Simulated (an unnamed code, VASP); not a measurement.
# Cross-check of SiC (Moissanite 3C) between VASP and the unnamed code

Aim: how closely do two programs agree when they are given the same cell, functional and k mesh? The structure shown comes from an earlier run, which isn't shown and may have moved the atoms alone. Other levels of theory on this material are compared in a session of their own.

Method: plane waves, with VASP 6.6.1 beside it; PBEsol, in the unnamed code.

### Step 1. The structure

Symmetry: F-43m, No. 216, cubic system. Conventional cell: a = 4.357 Å, b = 4.357 Å, c = 4.357 Å, α = 90.00°, β = 90.00°, γ = 90.00°. Si has 4 C at 1.89 Å nearest. C has 4 Si at 1.89 Å nearest. Farther neighbours are not listed.

### Step 2. The unnamed code: elastic constants, PBEsol

The unnamed code runs on its default PAW (the set named soft_2) files.

Elastic constants are differences of stresses under small strains, so they test the stress and the mesh.

input.yaml

```yaml
crystal:
  lattice:
    - [0.0, 2.178420315, 2.178420315]
    - [2.178420315, 0.0, 2.178420315]
    - [2.178420315, 2.178420315, 0.0]
  atoms:
    - { symbol: Si, position: [0.0, 0.0, 0.0] }
    - { symbol: C, position: [0.25, 0.25, 0.25] }
kpoints:
  mp_grid: { grid: [10, 10, 10] }
hamiltonian:
  xc: pbesol
scf:
  occupations: { method: gaussian, width: 0.02 }
output:
  forces: true
  stress: true
  eigenvalues: true
elastic:
  mode: relaxed_ion
  stencil: two_point
```

Launch:

```
dft run input.yaml --threads 4 --pin off --max-ram 8192MiB --backend cpu --events-out ev --progress --plain --runs-dir out
```

Numbers of over 12 decimals in the logs are rounded to 6 here.

What it wrote:

```text
Engine: dft, aarch64-unknown-linux-gnu
Pseudopotentials: kind: paw
Pseudopotential: Si, paw, valence charge 4, recommended cutoff 420 eV (normal), Si.paw
Pseudopotential: C, paw, valence charge 4, recommended cutoff 420 eV (normal), C.paw
Functional definition: PBEsol
  exchange = pbesol_x
  correlation = pbesol_c
Crystal: 2 atoms, lattice volume = 20.675 Å³
Basis set: ecut = 420 eV, 411 PW (Γ), exchange–correlation on 48×48×48 points (8 copies of the dense FFT grid, shifted against one another)
Bands: 8, of which v1, the nominal top of the filled ones, is band 4 counted from 1 (3 counted from 0)
Symmetry: 24 space group operations
Space group: F-43m (ITA 216), of the structure as read, at distance tolerance 2.7e-5 Å
k-points: 47 of 1000 (time reversal used)
Non-local potential: Si, projectors of the file, l = 0: 2, l = 1: 2, l = 2: 2
Non-local potential: C, projectors of the file, l = 0: 2, l = 1: 2, l = 2: 1
PAW form: soft (Blöchl's): semilocal exchange-correlation on the pseudo side does not see the compensation charge
PAW frozen core: Si, regenerated for the run's functional, and the local potential with it (the file was generated under x = pbe(κ = 0.804, μ = 0.219515), c = pbe(β = 0.066725))
PAW frozen core: C, regenerated for the run's functional, and the local potential with it (the file was generated under x = pbe(κ = 0.804, μ = 0.219515), c = pbe(β = 0.066725))
PAW one-centre angular grid: Si, 110 points (default); XC on 64 Gauss nodes
PAW one-centre angular grid: C, 110 points (default); XC on 64 Gauss nodes
Initial density: superposition of atomic densities (neutral atoms: chi_scale 0, normalization atom), corrected by the library's trained network
Initial wavefunctions: pseudopotential atomic-orbital guess
Functional: x = pbesol(κ = 0.804, μ = 0.123457), c = pbesol(β = 0.046)
SCF iter   1: F=—  HF=-868.710896 eV  |F-HF|=—  |Δ(HF+E_count)|=         —  Δρ=8.21e-3  dr2=1.68e-2  ethr=1.77e-3  ⟨swp⟩=6.1  Hψ=3155  notcnv=0
preconditioner: auto → none  [insulator: Δε(μ)=1.137 eV  Ē_g=13.954 eV  σ=0.020 eV  W_gap=1.00  n_scr=0 (ndim 8)  ℏωp=23.1 eV  f_vac=0.000  D(μ)=0.00/eV (n_scr^D=0)  ε∞_Penn≈3.7]
SCF iter   2: F=—  HF=-868.706326 eV  |F-HF|=—  |Δ(HF+E_count)|=   4.57e-3  Δρ=2.38e-3  dr2=9.63e-4  ethr=2.10e-4  ⟨swp⟩=2.6  Hψ=1014  notcnv=0
SCF iter   3: F=—  HF=-868.706061 eV  |F-HF|=—  |Δ(HF+E_count)|=   2.65e-4  Δρ=7.34e-4  dr2=7.10e-5  ethr=1.20e-5  ⟨swp⟩=2.5  Hψ=714  notcnv=0
SCF iter   4: F=—  HF=-868.706062 eV  |F-HF|=—  |Δ(HF+E_count)|=   5.20e-7  Δρ=1.03e-4  dr2=9.41e-7  ethr=8.88e-7  ⟨swp⟩=2.0  Hψ=563  notcnv=0
SCF iter   5: F=—  HF=-868.706062 eV  |F-HF|=—  |Δ(HF+E_count)|=   9.09e-7  Δρ=7.18e-6  dr2=8.27e-9  ethr=1.18e-8  ⟨swp⟩=2.1  Hψ=534  notcnv=0
SCF iter   6: F=—  HF=-868.706062 eV  |F-HF|=—  |Δ(HF+E_count)|=   1.75e-9  Δρ=1.89e-6  dr2=4.27e-10  ethr=1.03e-10  ⟨swp⟩=1.5  Hψ=447  notcnv=0
SCF iter   7: F=—  HF=-868.706062 eV  |F-HF|=—  |Δ(HF+E_count)|=  4.59e-11  Δρ=4.12e-8  dr2=2.29e-13  ethr=5.34e-12  ⟨swp⟩=1.9  Hψ=485  notcnv=0
SCF iter   8: F=-868.706062 eV  HF=-868.706062 eV  |F-HF|=3.41e-13  |Δ(HF+E_count)|=  2.27e-13  Δρ=4.18e-9  dr2=1.57e-15  ethr=1.00e-12  ⟨swp⟩=4.3  Hψ=1149  notcnv=0
SCF 1 converged in 8 iterations: F = -868.706062 eV  dr2 = 1.57e-15
  greatest PAW one-centre occupation: 0.643 electrons in one spin orbital (limit 2), on the C atom at site 1 (counted from 0), in its partial waves of l = 0
Crystal: 2 atoms, lattice volume = 20.634 Å³
Symmetry: 8 space group operations
k-points: 102 of 1000 (time reversal used)
Initial density: handed on by an earlier stage of this run
Initial wavefunctions: those handed on with the density
iter 1 solved again at ethr=8.66e-7 eV; its pass at ethr=3.10e-3 eV (dr2=6.93e-5 eV) is discarded
SCF iter   1: F=—  HF=-868.705930 eV  |F-HF|=—  |Δ(HF+E_count)|=         —  Δρ=5.32e-4  dr2=6.91e-5  ethr=8.66e-7  ⟨swp⟩=1.0  Hψ=6910  notcnv=0
preconditioner: auto → none  [insulator: Δε(μ)=1.227 eV  Ē_g=14.007 eV  σ=0.020 eV  W_gap=1.00  n_scr=0 (ndim 8)  ℏωp=23.1 eV  f_vac=0.000  D(μ)=0.00/eV (n_scr^D=0)  ε∞_Penn≈3.7]
SCF iter   2: F=—  HF=-868.705908 eV  |F-HF|=—  |Δ(HF+E_count)|=   2.21e-5  Δρ=1.52e-4  dr2=3.87e-6  ethr=8.63e-7  ⟨swp⟩=2.6  Hψ=1195  notcnv=0
SCF iter   3: F=—  HF=-868.705906 eV  |F-HF|=—  |Δ(HF+E_count)|=   1.57e-6  Δρ=5.65e-5  dr2=4.91e-7  ethr=4.84e-8  ⟨swp⟩=2.2  Hψ=1200  notcnv=0
SCF iter   4: F=—  HF=-868.705908 eV  |F-HF|=—  |Δ(HF+E_count)|=   1.70e-6  Δρ=9.94e-6  dr2=1.14e-8  ethr=6.14e-9  ⟨swp⟩=2.0  Hψ=1188  notcnv=0
SCF iter   5: F=—  HF=-868.705908 eV  |F-HF|=—  |Δ(HF+E_count)|=   2.27e-9  Δρ=6.80e-7  dr2=5.87e-11  ethr=1.43e-10  ⟨swp⟩=2.0  Hψ=1211  notcnv=0
SCF iter   6: F=—  HF=-868.705908 eV  |F-HF|=—  |Δ(HF+E_count)|=  1.86e-11  Δρ=5.14e-8  dr2=2.43e-13  ethr=7.34e-13 (applied; sched 1.00e-12)  ⟨swp⟩=2.0  Hψ=1222  notcnv=0
[...]
SCF iter   6: F=-868.705976 eV  HF=-868.705976 eV  |F-HF|=1.14e-13  |Δ(HF+E_count)|=  6.82e-13  Δρ=2.70e-8  dr2=5.12e-14  ethr=1.00e-12  ⟨swp⟩=2.6  Hψ=4957  notcnv=0
SCF 6 converged in 6 iterations: F = -868.705976 eV  dr2 = 5.12e-14
relax step   3: F+E_penalty+E_count = -868.70597581 eV  Δ(F+E_penalty+E_count) = -2.987e-6 eV  max|allowed force component| = 1.299e-7 eV/Å  Δτ_max = 0.0003 Å  (6 SCF iters, accepted)
[...]
relax step   1: F+E_penalty+E_count = -868.70596829 eV  Δ(F+E_penalty+E_count) = +0.000e0 eV  max|allowed force component| = 1.697e-2 eV/Å  Δτ_max = 0.0000 Å  (7 SCF iters, accepted)
[...]
relax step   2: F+E_penalty+E_count = -868.70597581 eV  Δ(F+E_penalty+E_count) = -7.523e-6 eV  max|allowed force component| = 2.188e-7 eV/Å  Δτ_max = 0.0004 Å  (7 SCF iters, accepted)
iter 1 solved again at ethr=1.00e-12 eV; its pass at ethr=3.10e-3 eV (dr2=8.62e-12 eV) is discarded
SCF iter   1: F=—  HF=-868.705977 eV  |F-HF|=—  |Δ(HF+E_count)|=         —  Δρ=3.51e-7  dr2=1.10e-11  ethr=1.00e-12  ⟨swp⟩=2.4  Hψ=12240  notcnv=0
SCF iter   2: F=—  HF=-868.705976 eV  |F-HF|=—  |Δ(HF+E_count)|=   1.62e-6  Δρ=2.26e-7  dr2=6.76e-12  ethr=1.37e-13 (applied; sched 1.00e-12)  ⟨swp⟩=3.3  Hψ=2752  notcnv=0
SCF iter   3: F=—  HF=-868.705976 eV  |F-HF|=—  |Δ(HF+E_count)|=  2.05e-12  Δρ=1.27e-7  dr2=1.60e-12  ethr=8.45e-14 (applied; sched 1.00e-12)  ⟨swp⟩=1.1  Hψ=1420  notcnv=0
SCF iter   4: F=—  HF=-868.705976 eV  |F-HF|=—  |Δ(HF+E_count)|=  6.82e-13  Δρ=9.02e-8  dr2=7.64e-13  ethr=2.00e-14 (applied; sched 1.00e-12)  ⟨swp⟩=1.0  Hψ=1368  notcnv=0
SCF iter   5: F=—  HF=-868.705976 eV  |F-HF|=—  |Δ(HF+E_count)|=  6.82e-13  Δρ=5.34e-8  dr2=2.42e-13  ethr=9.55e-15 (applied; sched 1.00e-12)  ⟨swp⟩=1.0  Hψ=1368  notcnv=0
SCF iter   6: F=—  HF=-868.705976 eV  |F-HF|=—  |Δ(HF+E_count)|=  2.27e-13  Δρ=4.12e-8  dr2=1.51e-13  ethr=1.00e-12  ⟨swp⟩=3.0  Hψ=3420  notcnv=0
SCF iter   7: F=-868.705976 eV  HF=-868.705976 eV  |F-HF|=2.27e-13  |Δ(HF+E_count)|=  4.55e-13  Δρ=2.39e-8  dr2=4.99e-14  ethr=1.00e-12  ⟨swp⟩=3.1  Hψ=3430  notcnv=0
SCF 10 converged in 7 iterations: F = -868.705976 eV  dr2 = 4.99e-14
SCF converged after 8 iterations
Free energy (F): -868.706062 eV
Harris-Foulkes:  -868.706062 eV  (|F-HF|=3.41e-13)
Internal energy: -868.706062 eV  (E = F + TS)
E sigma→0 (E₀):  -868.706062 eV
Fermi energy:    10.049857 eV
--- Per-component energies (eV) ---
  E_band       = 28.135683
  E_kinetic    = 135.293807
  E_local      = -103.743363  (includes V_loc(G=0)·N_el)
  E_nonlocal   = 51.990830
  E_hartree    = 31.527734
  E_xc         = -104.623226
  E_vxc        = -109.152239  (∫ρ·V_xc dr)
  E_paw        = -594.344953  (= ΣΔE_a)
  E_vpaw       = -9.308831  (= ΣTr[D̂ρ^β])
  E_aug_tail   = 0.000011  (compensation charges beyond the density's cutoff)
  E_ewald      = -284.859562
  E_core_change = 0.052661  (= ΣΔE_core)
  E_smearing   = -0.000000  (= −TS)
  E_closure    = 0.000000  (closes the sum)
  Σ components = -868.706062   (vs F -868.706062, Δ=0.00e0)
--- Forces (eV/Å), atoms counted from 1 ---
  atom   1  Si     0.00000000    -0.00000000    -0.00000000
  atom   2  C     -0.00000000     0.00000000    -0.00000000
  max |Σ_I F_I| component: 1.11e-16 eV/Å
--- Stress (GPa, compression-positive) ---
       -0.001351      -0.000000      -0.000000
       -0.000000      -0.001351       0.000000
        0.000000       0.000000      -0.001351
  P = ⅓ Tr σ = -0.0014 GPa (-0.014 kbar)
--- Band table (eV; the first three rows and the last of 47) ---
  k-point 0: bands = ["-5.9991", "9.4284", "9.4284", "9.4284", "15.6049", "16.6765", "16.6765", "16.6765"]
  k-point 1: bands = ["-5.8028", "8.4135", "9.2936", "9.2936", "15.8611", "16.9206", "16.9206", "16.9526"]
  k-point 2: bands = ["-5.2224", "6.2828", "8.9847", "8.9847", "15.5674", "17.2775", "17.2775", "18.1433"]
  k-point 46: bands = ["-0.7134", "2.2686", "4.5749", "4.7977", "14.0248", "17.3955", "19.3862", "20.5409"]
--- Elastic constants: 2 strain directions × 2 members + reference (group order 24) ---
  dense FFT box of the reference and of every strained cell: 24×24×24
  strains applied: 11, 23; error gains: componentwise 1.00 (the most a stress slope's error grows in a printed constant), spectral 1.73 (1 for all six strains in a standard setting)
  C = ∂σ_k/∂η_j (tension-positive GPa; Voigt order 11 22 33 23 13 12):
       389.234    137.288    137.288      0.000      0.000      0.000
       137.288    389.234    137.288      0.000     -0.000     -0.000
       137.288    137.288    389.234      0.000     -0.000     -0.000
        -0.000      0.000     -0.000    242.777     -0.000      0.000
         0.000      0.000     -0.000      0.000    242.777      0.000
        -0.000      0.000     -0.000      0.000      0.000    242.777
  reference stress σ⁰ (GPa):      0.001      0.001      0.001     -0.000      0.000      0.000
  C* (energy form; C + prestress term) asymmetry max|C*_kj − C*_jk| = 5.684e-14 GPa — a small one proves nothing (zero by symmetry where the batch's group is 432, −43m or m−3m); a large one is finite-difference/SCF noise where every solve meets its electron count
  moduli (Voigt/Reuss/Hill, GPa): K = 221.27/221.27/221.27   G = 196.06/177.09/186.58   E = 436.92   ν = 0.171
  mechanically stable: yes (min eigenvalue of sym C = 242.78 GPa)
  strain η (Voigt 11):  stress-route row diagonal C_11 = 389.23 GPa, energy-path curvature d²(F+E_count+ΔE)/dδ²/Ω₀ = 389.93 GPa
         δ    σ_11 (GPa)             F (eV)   n_scf  n_hpsi   n_pw
    -2.000e-3      -0.7770        -868.7059077       7   16060    411   relax 0 steps, max|allowed force component| 1.67e-16 eV/Å
     2.000e-3       0.7800        -868.7059441       5   14217    414   relax 0 steps, max|allowed force component| 1.67e-16 eV/Å
  strain η (Voigt 23):  stress-route row diagonal C_44 = 242.78 GPa, energy-path curvature d²(F+E_count+ΔE)/dδ²/Ω₀ = 243.21 GPa
         δ    σ_23 (GPa)             F (eV)   n_scf  n_hpsi   n_pw
    -2.000e-3      -0.4856        -868.7059758       5   23721    412   relax 3 steps, max|allowed force component| 1.30e-7 eV/Å
     2.000e-3       0.4856        -868.7059758       7   27147    412   relax 2 steps, max|allowed force component| 2.19e-7 eV/Å
```

Wall time 12 s (4 threads of Arm Neoverse N1, shared host); peak memory 0.34 GiB.

(Continued in part 2 of 2.)

[Lines on the potential files, build, host, timing and source positions are cut from VASP's logs without a mark.]

[Logs are printed without paths, hosts, clocks, repeated set-up lines and the standing remarks that a program may print on its own settings, such as how far it seeks lower states.]

[Hosts, paths, dates, database ids (printed as entryN), source tags and the programs' standing remarks are cut or masked in the printed files.]

[VASP runs that did not converge can be left out without a line of their own.]
